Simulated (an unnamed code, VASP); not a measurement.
# ZrSe2 in two plane-wave programs

Aim: how closely do two programs agree when they are given the same cell, functional and k mesh? The cell is taken from a series of runs on this material, whose earlier steps may have relaxed, scaled, displaced or heated it; both programs get it as it stands.

Program: the unnamed code. Level of theory: plane waves, with VASP 6.6.1 beside it; PBEsol. Results are calculated unless marked as measured.

### 1. Set-up

Symmetry: P-3m1, No. 164, trigonal system. The conventional cell has a = 3.729 Å, b = 3.729 Å, c = 6.140 Å, α = 90.00°, β = 90.00°, γ = 120.00°. Nearest to Zr lie 6 Se at 2.68 Å. Se has 3 Zr at 2.68 Å nearest. Farther neighbours and most contacts between anions are not listed.

As a file:

```cif
data_structure
_symmetry_space_group_name_H-M 'P 1'
_symmetry_Int_Tables_number 1
_cell_length_a 3.7292
_cell_length_b 3.7292
_cell_length_c 6.1396
_cell_angle_alpha 90.000
_cell_angle_beta 90.000
_cell_angle_gamma 120.000
_cell_volume 73.95
loop_
_atom_site_label
_atom_site_type_symbol
_atom_site_fract_x
_atom_site_fract_y
_atom_site_fract_z
_atom_site_occupancy
Zr1 Zr 0.00000 0.00000 0.00000 1
Se2 Se 0.33333 0.66667 0.25856 1
Se3 Se 0.66667 0.33333 0.74144 1
```

### 2. VASP: zone-centre phonons, PBEsol

Second derivatives magnify differences that forces hide, and they need a tight electronic threshold.

Lines of VASP's logs that name or quote its potential files are left out.

The input, INCAR:

```
SYSTEM = ZrSe2
PREC = Accurate
ENCUT = 500
EDIFF = 1E-08
NELM = 120
ISMEAR = 0
SIGMA = 0.02
LREAL = .FALSE.
ALGO = Normal
GGA = PS
NBANDS = 18
LASPH = .TRUE.
LORBIT = 11
LWAVE = .FALSE.
LCHARG = .FALSE.
ISIF = 2
IBRION = 8
GGA_COMPAT = .FALSE.
KPAR = 2
```

The input, POSCAR:

```
ZrSe2
1.0
    3.7292439889      0.0000000000      0.0000000000
   -1.8646219944      3.2296200313      0.0000000000
    0.0000000000      0.0000000000      6.1396065150
Zr Se
1 2
Direct
    0.0000000000      0.0000000000      0.0000000000
    0.3333333333      0.6666666667      0.2585630413
    0.6666666667      0.3333333333      0.7414369587
```

The input, KPOINTS:

```
Automatic mesh
0
Gamma
12 12 6
0 0 0
```

The projector-augmented-wave data sets are Zr_sv and Se (PBE family, release 64).

Run with:

```bash
> mpirun -np 2 vasp_std
```

Numbers of over 12 decimals in the logs are rounded to 6 here.

Output:

```text
[banner, memory and clock lines left out]
running    2 mpi-ranks, on    1 nodes
 distrk:  each k-point on    1 cores,    2 groups
 distr:  one band on    1 cores,    1 groups

 POSCAR found type information on POSCAR ZrSe
 POSCAR found :  2 types and       3 ions
|                                                                             |
|               ----> ADVICE to this user running VASP <----                  |
|                                                                             |
|     You enforced a specific xc type in the INCAR file but a different       |
|     [... a line on the potential file left out ...]
|     I HOPE YOU KNOW WHAT YOU ARE DOING!                                     |
|                                                                             |

 LDA part: xc-table for (Slater+PW92), standard interpolation
 POSCAR, INCAR and KPOINTS ok, starting setup
 FFT: planning ... GRIDC
 FFT: planning ... GRID_SOFT
 FFT: planning ... GRID
 WAVECAR not read
 entering main loop
       N       E                     dE             d eps       ncg     rms          rms(c)
DAV:   1     0.162467513579E+03    0.16247E+03   -0.11543E+04  3600   0.118E+03
DAV:   2    -0.130763517862E+02   -0.17554E+03   -0.17216E+03  4704   0.277E+02
DAV:   3    -0.221135215465E+02   -0.90372E+01   -0.89973E+01  5888   0.575E+01
DAV:   4    -0.223321691591E+02   -0.21865E+00   -0.21831E+00  4974   0.762E+00
DAV:   5    -0.223370432306E+02   -0.48741E-02   -0.48718E-02  5422   0.919E-01    0.141E+01
DAV:   6    -0.209054633258E+02    0.14316E+01   -0.51234E+00  4090   0.124E+01    0.578E+00
DAV:   7    -0.208236184709E+02    0.81845E-01   -0.45107E-01  4314   0.371E+00    0.274E+00
DAV:   8    -0.208156932030E+02    0.79253E-02   -0.91560E-02  4750   0.177E+00    0.483E-01
DAV:   9    -0.208155080827E+02    0.18512E-03   -0.10429E-02  4174   0.748E-01    0.233E-01
DAV:  10    -0.208156440993E+02   -0.13602E-03   -0.90303E-04  5394   0.230E-01    0.104E-01
DAV:  11    -0.208156147906E+02    0.29309E-04   -0.35737E-05  4446   0.425E-02    0.237E-02
DAV:  12    -0.208156184905E+02   -0.36999E-05   -0.14816E-05  4350   0.252E-02    0.707E-03
DAV:  13    -0.208156186042E+02   -0.11376E-06   -0.64316E-07  4866   0.510E-03    0.297E-03
DAV:  14    -0.208156186748E+02   -0.70617E-07   -0.40407E-07  4082   0.381E-03    0.831E-04
DAV:  15    -0.208156186546E+02    0.20216E-07   -0.29664E-08  4414   0.120E-03    0.487E-04
DAV:  16    -0.208156186769E+02   -0.22314E-07   -0.25514E-09  2408   0.338E-04    0.756E-05
DAV:  17    -0.208156186799E+02   -0.29752E-08   -0.29432E-10  2310   0.131E-04
   1 F= -.20815619E+02 E0= -.20815618E+02  d E =-.625328E-06
 Linear response reoptimize wavefunctions to high precision
DAV:   1    -0.208156186807E+02   -0.82446E-09   -0.66568E-11  2458   0.507E-05
DAV:   2    -0.208156186808E+02   -0.12733E-10   -0.21401E-11  2232   0.256E-05
 Linear response DOF=           4
 Linear response progress:
  Degree of freedom:   1/  4
       N       E                     dE             d eps       ncg     rms          rms(c)
RMM:   1    -0.725608566291E+00   -0.72561E+00    0.31229E+00  9632   0.148E+01
RMM:   2    -0.673535649511E+00    0.52073E-01   -0.21452E-01 13878   0.284E+00    0.220E-01
RMM:   3    -0.675725382125E+00   -0.21897E-02   -0.36986E-02 16539   0.857E-01    0.858E-02
RMM:   4    -0.678161435365E+00   -0.24361E-02   -0.77417E-03 20589   0.292E-01    0.506E-02
RMM:   5    -0.678501947155E+00   -0.34051E-03   -0.55874E-04 20798   0.938E-02    0.189E-02
RMM:   6    -0.678462493672E+00    0.39453E-04   -0.95713E-05 21503   0.433E-02    0.196E-03
RMM:   7    -0.678436503683E+00    0.25990E-04   -0.32737E-05 22010   0.218E-02    0.158E-03
RMM:   8    -0.678443963209E+00   -0.74595E-05   -0.16554E-05 22741   0.128E-02    0.786E-04
RMM:   9    -0.678452621817E+00   -0.86586E-05   -0.11378E-05 22579   0.848E-03    0.143E-04
RMM:  10    -0.678453764257E+00   -0.11424E-05   -0.68501E-06 23278   0.593E-03    0.109E-04
RMM:  11    -0.678453425005E+00    0.33925E-06   -0.56333E-06 23424   0.450E-03    0.185E-04
RMM:  12    -0.678453970941E+00   -0.54594E-06   -0.38215E-06 23014   0.354E-03    0.183E-04
RMM:  13    -0.678454853598E+00   -0.88266E-06   -0.32352E-06 22976   0.289E-03    0.204E-04
RMM:  14    -0.678455711556E+00   -0.85796E-06   -0.20852E-06 22884   0.241E-03    0.211E-04
 first order change of Fermi-energy   0.16932E-04
 force on displaced ion       1 direction 1 :  -2.594   0.000   0.000
 Linear response progress:
  Degree of freedom:   2/  4
       N       E                     dE             d eps       ncg     rms          rms(c)
RMM:   1    -0.802334280682E+00   -0.80233E+00    0.34681E+00  4021   0.154E+01
RMM:   2    -0.751356075509E+00    0.50978E-01   -0.19496E-01  5743   0.265E+00    0.232E-01
RMM:   3    -0.753699673631E+00   -0.23436E-02   -0.40973E-02  6925   0.806E-01    0.928E-02
RMM:   4    -0.756858247574E+00   -0.31586E-02   -0.10822E-02  8513   0.280E-01    0.667E-02
RMM:   5    -0.757154345289E+00   -0.29610E-03   -0.23760E-04  8387   0.672E-02    0.358E-02
RMM:   6    -0.757214832062E+00   -0.60487E-04   -0.58935E-05  8099   0.376E-02    0.453E-03
RMM:   7    -0.757171720423E+00    0.43112E-04   -0.21311E-05  9081   0.178E-02    0.156E-03
RMM:   8    -0.757182168681E+00   -0.10448E-04   -0.73063E-06  9068   0.901E-03    0.104E-03
RMM:   9    -0.757184793896E+00   -0.26252E-05   -0.76414E-06  9146   0.543E-03    0.236E-04
RMM:  10    -0.757185146478E+00   -0.35258E-06   -0.93989E-06  9582   0.347E-03    0.205E-04
RMM:  11    -0.757184618433E+00    0.52805E-06   -0.77485E-06  9641   0.251E-03    0.164E-04
RMM:  12    -0.757182378400E+00    0.22400E-05   -0.12561E-07  9175   0.205E-03    0.231E-04
RMM:  13    -0.757182990372E+00   -0.61197E-06   -0.99798E-07  9138   0.159E-03    0.710E-05
RMM:  14    -0.757183359034E+00   -0.36866E-06   -0.35273E-06  9558   0.130E-03    0.376E-05
[...]
RMM:  34    -0.757183360406E+00    0.64292E-08   -0.44648E-07  7531   0.162E-04    0.405E-06
RMM:  35    -0.757183366191E+00   -0.57851E-08   -0.28374E-07  7498   0.153E-04    0.458E-06
RMM:  36    -0.757183361000E+00    0.51914E-08   -0.63466E-07  7300   0.145E-04    0.515E-06
RMM:  37    -0.757183366359E+00   -0.53588E-08   -0.27466E-07  7143   0.138E-04    0.572E-06
RMM:  38    -0.757183360320E+00    0.60388E-08   -0.34008E-07  7249   0.131E-04    0.618E-06
RMM:  39    -0.757183366550E+00   -0.62298E-08   -0.14584E-07  6989   0.125E-04    0.671E-06
RMM:  40    -0.757183361711E+00    0.48385E-08   -0.31619E-07  6931   0.120E-04    0.720E-06
RMM:  41    -0.757183368238E+00   -0.65267E-08   -0.48894E-08  6938   0.115E-04    0.760E-06
 first order change of Fermi-energy   0.19298E-04
 force on displaced ion       1 direction 3 :  -0.000  -0.000 -13.033
 Linear response progress:
  Degree of freedom:   3/  4
       N       E                     dE             d eps       ncg     rms          rms(c)
RMM:   1    -0.869776497550E-01   -0.86978E-01   -0.20316E-02 40243   0.131E+00
RMM:   2    -0.802352283320E-01    0.67424E-02   -0.58374E-03 30602   0.369E-01    0.960E-02
RMM:   3    -0.806167430183E-01   -0.38151E-03   -0.99325E-04 34020   0.126E-01    0.548E-02
RMM:   4    -0.810827540754E-01   -0.46601E-03   -0.28030E-04 32748   0.774E-02    0.105E-02
RMM:   5    -0.810606421242E-01    0.22112E-04   -0.84860E-05 36345   0.316E-02    0.539E-03
RMM:   6    -0.810810050105E-01   -0.20363E-04   -0.16295E-05 39142   0.137E-02    0.265E-03
RMM:   7    -0.810875644975E-01   -0.65595E-05   -0.24329E-07 39746   0.610E-03    0.158E-03
RMM:   8    -0.810914683887E-01   -0.39039E-05   -0.62109E-06 39998   0.317E-03    0.412E-04
RMM:   9    -0.810928844217E-01   -0.14160E-05    0.51611E-06 41024   0.157E-03    0.209E-04
RMM:  10    -0.810932829860E-01   -0.39856E-06   -0.14897E-06 41522   0.824E-04    0.414E-05
RMM:  11    -0.810933672848E-01   -0.84299E-07    0.17145E-06 42043   0.441E-04    0.440E-05
RMM:  12    -0.810933441669E-01    0.23118E-07   -0.50539E-07 41451   0.255E-04    0.183E-05
RMM:  13    -0.810933241884E-01    0.19978E-07    0.39246E-07 41836   0.157E-04    0.135E-05
RMM:  14    -0.810933651841E-01   -0.40996E-07   -0.18069E-07 40928   0.109E-04    0.601E-06
RMM:  15    -0.810933860208E-01   -0.20837E-07    0.70277E-08 42060   0.804E-05    0.229E-06
RMM:  16    -0.810933948221E-01   -0.88013E-08   -0.69431E-08 41443   0.652E-05    0.103E-06
 first order change of Fermi-energy   0.89784E-06
 force on displaced ion       2 direction 1 :  -3.657   0.000   0.000
 Linear response progress:
  Degree of freedom:   4/  4
       N       E                     dE             d eps       ncg     rms          rms(c)
RMM:   1    -0.107816315629E+00   -0.10782E+00   -0.11496E-02  9041   0.132E+00
RMM:   2    -0.998529135947E-01    0.79634E-02   -0.49561E-03  7010   0.354E-01    0.170E-01
RMM:   3    -0.100024161243E+00   -0.17125E-03   -0.69130E-04  7315   0.120E-01    0.115E-01
RMM:   4    -0.100188678456E+00   -0.16452E-03   -0.22049E-04  7855   0.596E-02    0.482E-02
RMM:   5    -0.100302478974E+00   -0.11380E-03   -0.60438E-05  8107   0.333E-02    0.991E-03
RMM:   6    -0.100297303510E+00    0.51755E-05   -0.22598E-05  8588   0.152E-02    0.407E-03
RMM:   7    -0.100292963235E+00    0.43403E-05   -0.25844E-06  8403   0.783E-03    0.118E-03
RMM:   8    -0.100291317609E+00    0.16456E-05   -0.24394E-06  8774   0.368E-03    0.529E-04
RMM:   9    -0.100293096661E+00   -0.17791E-05    0.16870E-07  8742   0.197E-03    0.137E-04
RMM:  10    -0.100293247055E+00   -0.15039E-06    0.19021E-06  9062   0.965E-04    0.522E-05
RMM:  11    -0.100293292378E+00   -0.45324E-07   -0.82380E-07  9011   0.528E-04    0.349E-05
RMM:  12    -0.100293279921E+00    0.12457E-07    0.21335E-07  9105   0.287E-04    0.117E-05
RMM:  13    -0.100293271836E+00    0.80847E-08   -0.41813E-07  8994   0.175E-04    0.152E-05
RMM:  14    -0.100293284961E+00   -0.13124E-07    0.37715E-08  8973   0.110E-04    0.700E-06
[...]
RMM:  22    -0.100293305128E+00   -0.16960E-09   -0.14237E-07  6441   0.457E-05    0.322E-07
RMM:  23    -0.100293305042E+00    0.85347E-10   -0.13169E-07  6383   0.455E-05    0.198E-07
RMM:  24    -0.100293304694E+00    0.34866E-09   -0.15201E-07  6153   0.455E-05    0.189E-07
RMM:  25    -0.100293305004E+00   -0.31044E-09   -0.11673E-07  6169   0.454E-05    0.141E-07
RMM:  26    -0.100293304827E+00    0.17710E-09   -0.15262E-07  6025   0.454E-05    0.132E-07
RMM:  27    -0.100293305184E+00   -0.35669E-09   -0.10983E-07  5953   0.454E-05    0.108E-07
RMM:  28    -0.100293304801E+00    0.38253E-09   -0.14955E-07  5880   0.454E-05    0.115E-07
RMM:  29    -0.100293305211E+00   -0.41047E-09   -0.92683E-08  5893   0.454E-05    0.104E-07
 first order change of Fermi-energy   0.90471E-01
 force on displaced ion       2 direction 3 :  -0.000   0.000  -8.514
 Linear response finished
```

Parts of OUTCAR (step 2):

```text
ion  position               nearest neighbor table
   1  0.000  0.000  0.000-   2 2.68   3 2.68   2 2.68   3 2.68   3 2.68   2 2.68
   2  0.333  0.667  0.259-   1 2.68   1 2.68   1 2.68
   3  0.667  0.333  0.741-   1 2.68   1 2.68   1 2.68

  LATTYP: Found a hexagonal cell.
 ALAT       =     3.7292439889
 C/A-ratio  =     1.6463407954

 Subroutine GETGRP returns: Found 12 space group operations
 (whereof 12 operations were pure point group operations)

The static configuration has the point symmetry D_3d.

 Found    100 irreducible k-points:

   k-points           NKPTS =    100   k-points in BZ     NKDIM =    100   number of bands    NBANDS=     18

   dimension x,y,z NGX =    28 NGY =   28 NGZ =   48
   dimension x,y,z NGXF=    56 NGYF=   56 NGZF=   96

   ENCUT  =  500.0 eV  36.75 Ry    6.06 a.u.   6.80  6.80 11.19*2*pi/ulx,y,z

   NELECT =      24.0000    total number of electrons

 k-points in reciprocal lattice and weights: Automatic mesh
   0.00000000  0.00000000  0.00000000       0.001
   0.08333333  0.00000000  0.00000000       0.007
   0.16666667 -0.00000000  0.00000000       0.007
   0.25000000 -0.00000000  0.00000000       0.007
   0.33333333 -0.00000000  0.00000000       0.007
   0.41666667 -0.00000000  0.00000000       0.007
   0.50000000 -0.00000000  0.00000000       0.003
   0.08333333  0.08333333  0.00000000       0.007
   0.16666667  0.08333333  0.00000000       0.014
[...]
0.33333333  0.25000000  0.50000000       0.014
   0.33333333  0.33333333  0.50000000       0.002

 average (electrostatic) potential at core
       1 -79.4295       2 -52.9387       3 -52.9387

  Total        0.0772238      0.0772238      0.0836814      0.0000000     -0.0000000     -0.0000000
  in kB        1.6732034      1.6732034      1.8131215      0.0000000     -0.0000000     -0.0000000
  external PRESSURE =       1.7198427 kB  Pullay stress =       0.0000000 kB

  energy-cutoff  :      500.00
  volume of cell :       73.95
      direct lattice vectors                 reciprocal lattice vectors
     3.729243989  0.000000000  0.000000000     0.268150865  0.154816974  0.000000000
    -1.864621994  3.229620031  0.000000000     0.000000000  0.309633948  0.000000000
     0.000000000  0.000000000  6.139606515     0.000000000  0.000000000  0.162876888

 POSITION                                       TOTAL-FORCE (eV/Angst)
 -----------------------------------------------------------------------------------
      0.00000      0.00000      0.00000         0.000000      0.000000      0.000000
     -0.00000      2.15308      1.58748         0.000000      0.000000      0.028610
      1.86462      1.07654      4.55213        -0.000000      0.000000     -0.028610
 -----------------------------------------------------------------------------------
    total drift:                               -0.000000     -0.000000     -0.000000

 Eigenvectors and eigenvalues of the dynamical matrix
 ----------------------------------------------------

   1 f  =    7.422020 THz    46.633930 2PiTHz  247.571954 cm-1    30.694996 meV
             X         Y         Z           dx          dy          dz
      0.000000  0.000000  0.000000    -0.000000    0.000000   -0.796148
     -0.000000  2.153080  1.587475    -0.000000   -0.000000    0.427872
      1.864622  1.076540  4.552131     0.000000   -0.000000    0.427872

   2 f  =    5.704214 THz    35.840636 2PiTHz  190.272110 cm-1    23.590724 meV
             X         Y         Z           dx          dy          dz
      0.000000  0.000000  0.000000    -0.000000    0.000000   -0.000000
     -0.000000  2.153080  1.587475    -0.000000    0.000000    0.707107
      1.864622  1.076540  4.552131     0.000000   -0.000000   -0.707107

   3 f  =    4.335837 THz    27.242866 2PiTHz  144.627949 cm-1    17.931572 meV
             X         Y         Z           dx          dy          dz
      0.000000  0.000000  0.000000     0.000000   -0.000000    0.000000
     -0.000000  2.153080  1.587475    -0.488953   -0.510808   -0.000000
      1.864622  1.076540  4.552131     0.488953    0.510808   -0.000000

   4 f  =    4.335837 THz    27.242866 2PiTHz  144.627949 cm-1    17.931572 meV
             X         Y         Z           dx          dy          dz
      0.000000  0.000000  0.000000     0.000000   -0.000000   -0.000000
     -0.000000  2.153080  1.587475    -0.510808    0.488953   -0.000000
      1.864622  1.076540  4.552131     0.510808   -0.488953    0.000000

   5 f  =    3.284262 THz    20.635629 2PiTHz  109.551203 cm-1    13.582612 meV
             X         Y         Z           dx          dy          dz
      0.000000  0.000000  0.000000     0.555027    0.579845   -0.000000
     -0.000000  2.153080  1.587475    -0.291622   -0.304662   -0.000000
      1.864622  1.076540  4.552131    -0.291622   -0.304662    0.000000

   6 f  =    3.284262 THz    20.635629 2PiTHz  109.551203 cm-1    13.582612 meV
             X         Y         Z           dx          dy          dz
      0.000000  0.000000  0.000000     0.579845   -0.555027   -0.000000
     -0.000000  2.153080  1.587475    -0.304662    0.291622    0.000000
      1.864622  1.076540  4.552131    -0.304662    0.291622   -0.000000

   7 f/i=    0.000006 THz     0.000037 2PiTHz    0.000196 cm-1     0.000024 meV
             X         Y         Z           dx          dy          dz
      0.000000  0.000000  0.000000    -0.000000    0.000000   -0.605102
     -0.000000  2.153080  1.587475    -0.000000    0.000000   -0.562961
      1.864622  1.076540  4.552131    -0.000000    0.000000   -0.562961

   8 f/i=    0.035647 THz     0.223976 2PiTHz    1.189053 cm-1     0.147424 meV
             X         Y         Z           dx          dy          dz
      0.000000  0.000000  0.000000     0.424318   -0.419141   -0.000000
     -0.000000  2.153080  1.587475     0.403790   -0.398863   -0.000000
      1.864622  1.076540  4.552131     0.403790   -0.398863   -0.000000

   9 f/i=    0.035647 THz     0.223976 2PiTHz    1.189053 cm-1     0.147424 meV
             X         Y         Z           dx          dy          dz
      0.000000  0.000000  0.000000     0.419141    0.424318    0.000000
     -0.000000  2.153080  1.587475     0.398863    0.403790    0.000000
      1.864622  1.076540  4.552131     0.398863    0.403790    0.000000

 ELASTIC MODULI CONTR FROM IONIC RELAXATION (kBar)
 Direction    XX          YY          ZZ          XY          YZ          ZX
 --------------------------------------------------------------------------------
 XX        -409.8674   -245.2874   -562.1395     -0.0000    231.1213      0.0000
 YY        -245.2874   -409.8674   -562.1395     -0.0000   -231.1213     -0.0000
 ZZ        -562.1395   -562.1395   -964.6600     -0.0000      0.0000     -0.0000
 XY          -0.0000     -0.0000     -0.0000    -82.2900     -0.0000    212.6495
 YZ         231.1213   -231.1213      0.0000     -0.0000   -649.1316     -0.0000
 ZX           0.0000     -0.0000     -0.0000    212.6495     -0.0000   -549.5176
 --------------------------------------------------------------------------------
```

The gap is read on the k-mesh alone, so it is an upper bound where the band edges lie off the mesh. The PAW data sets were made with PBE, which is usual practice but a small mismatch for other functionals.

(Part 1 of 2 ends here.)

[Lines on the potential files, build, host, timing and source positions are cut from VASP's logs without a mark.]

[Logs are printed without paths, hosts, clocks, repeated set-up lines and the standing remarks that a program may print on its own settings, such as how far it seeks lower states.]

[Hosts, paths, dates, database ids (printed as entryN), source tags and the programs' standing remarks are cut or masked in the printed files.]

[VASP runs that did not converge can be left out without a line of their own.]
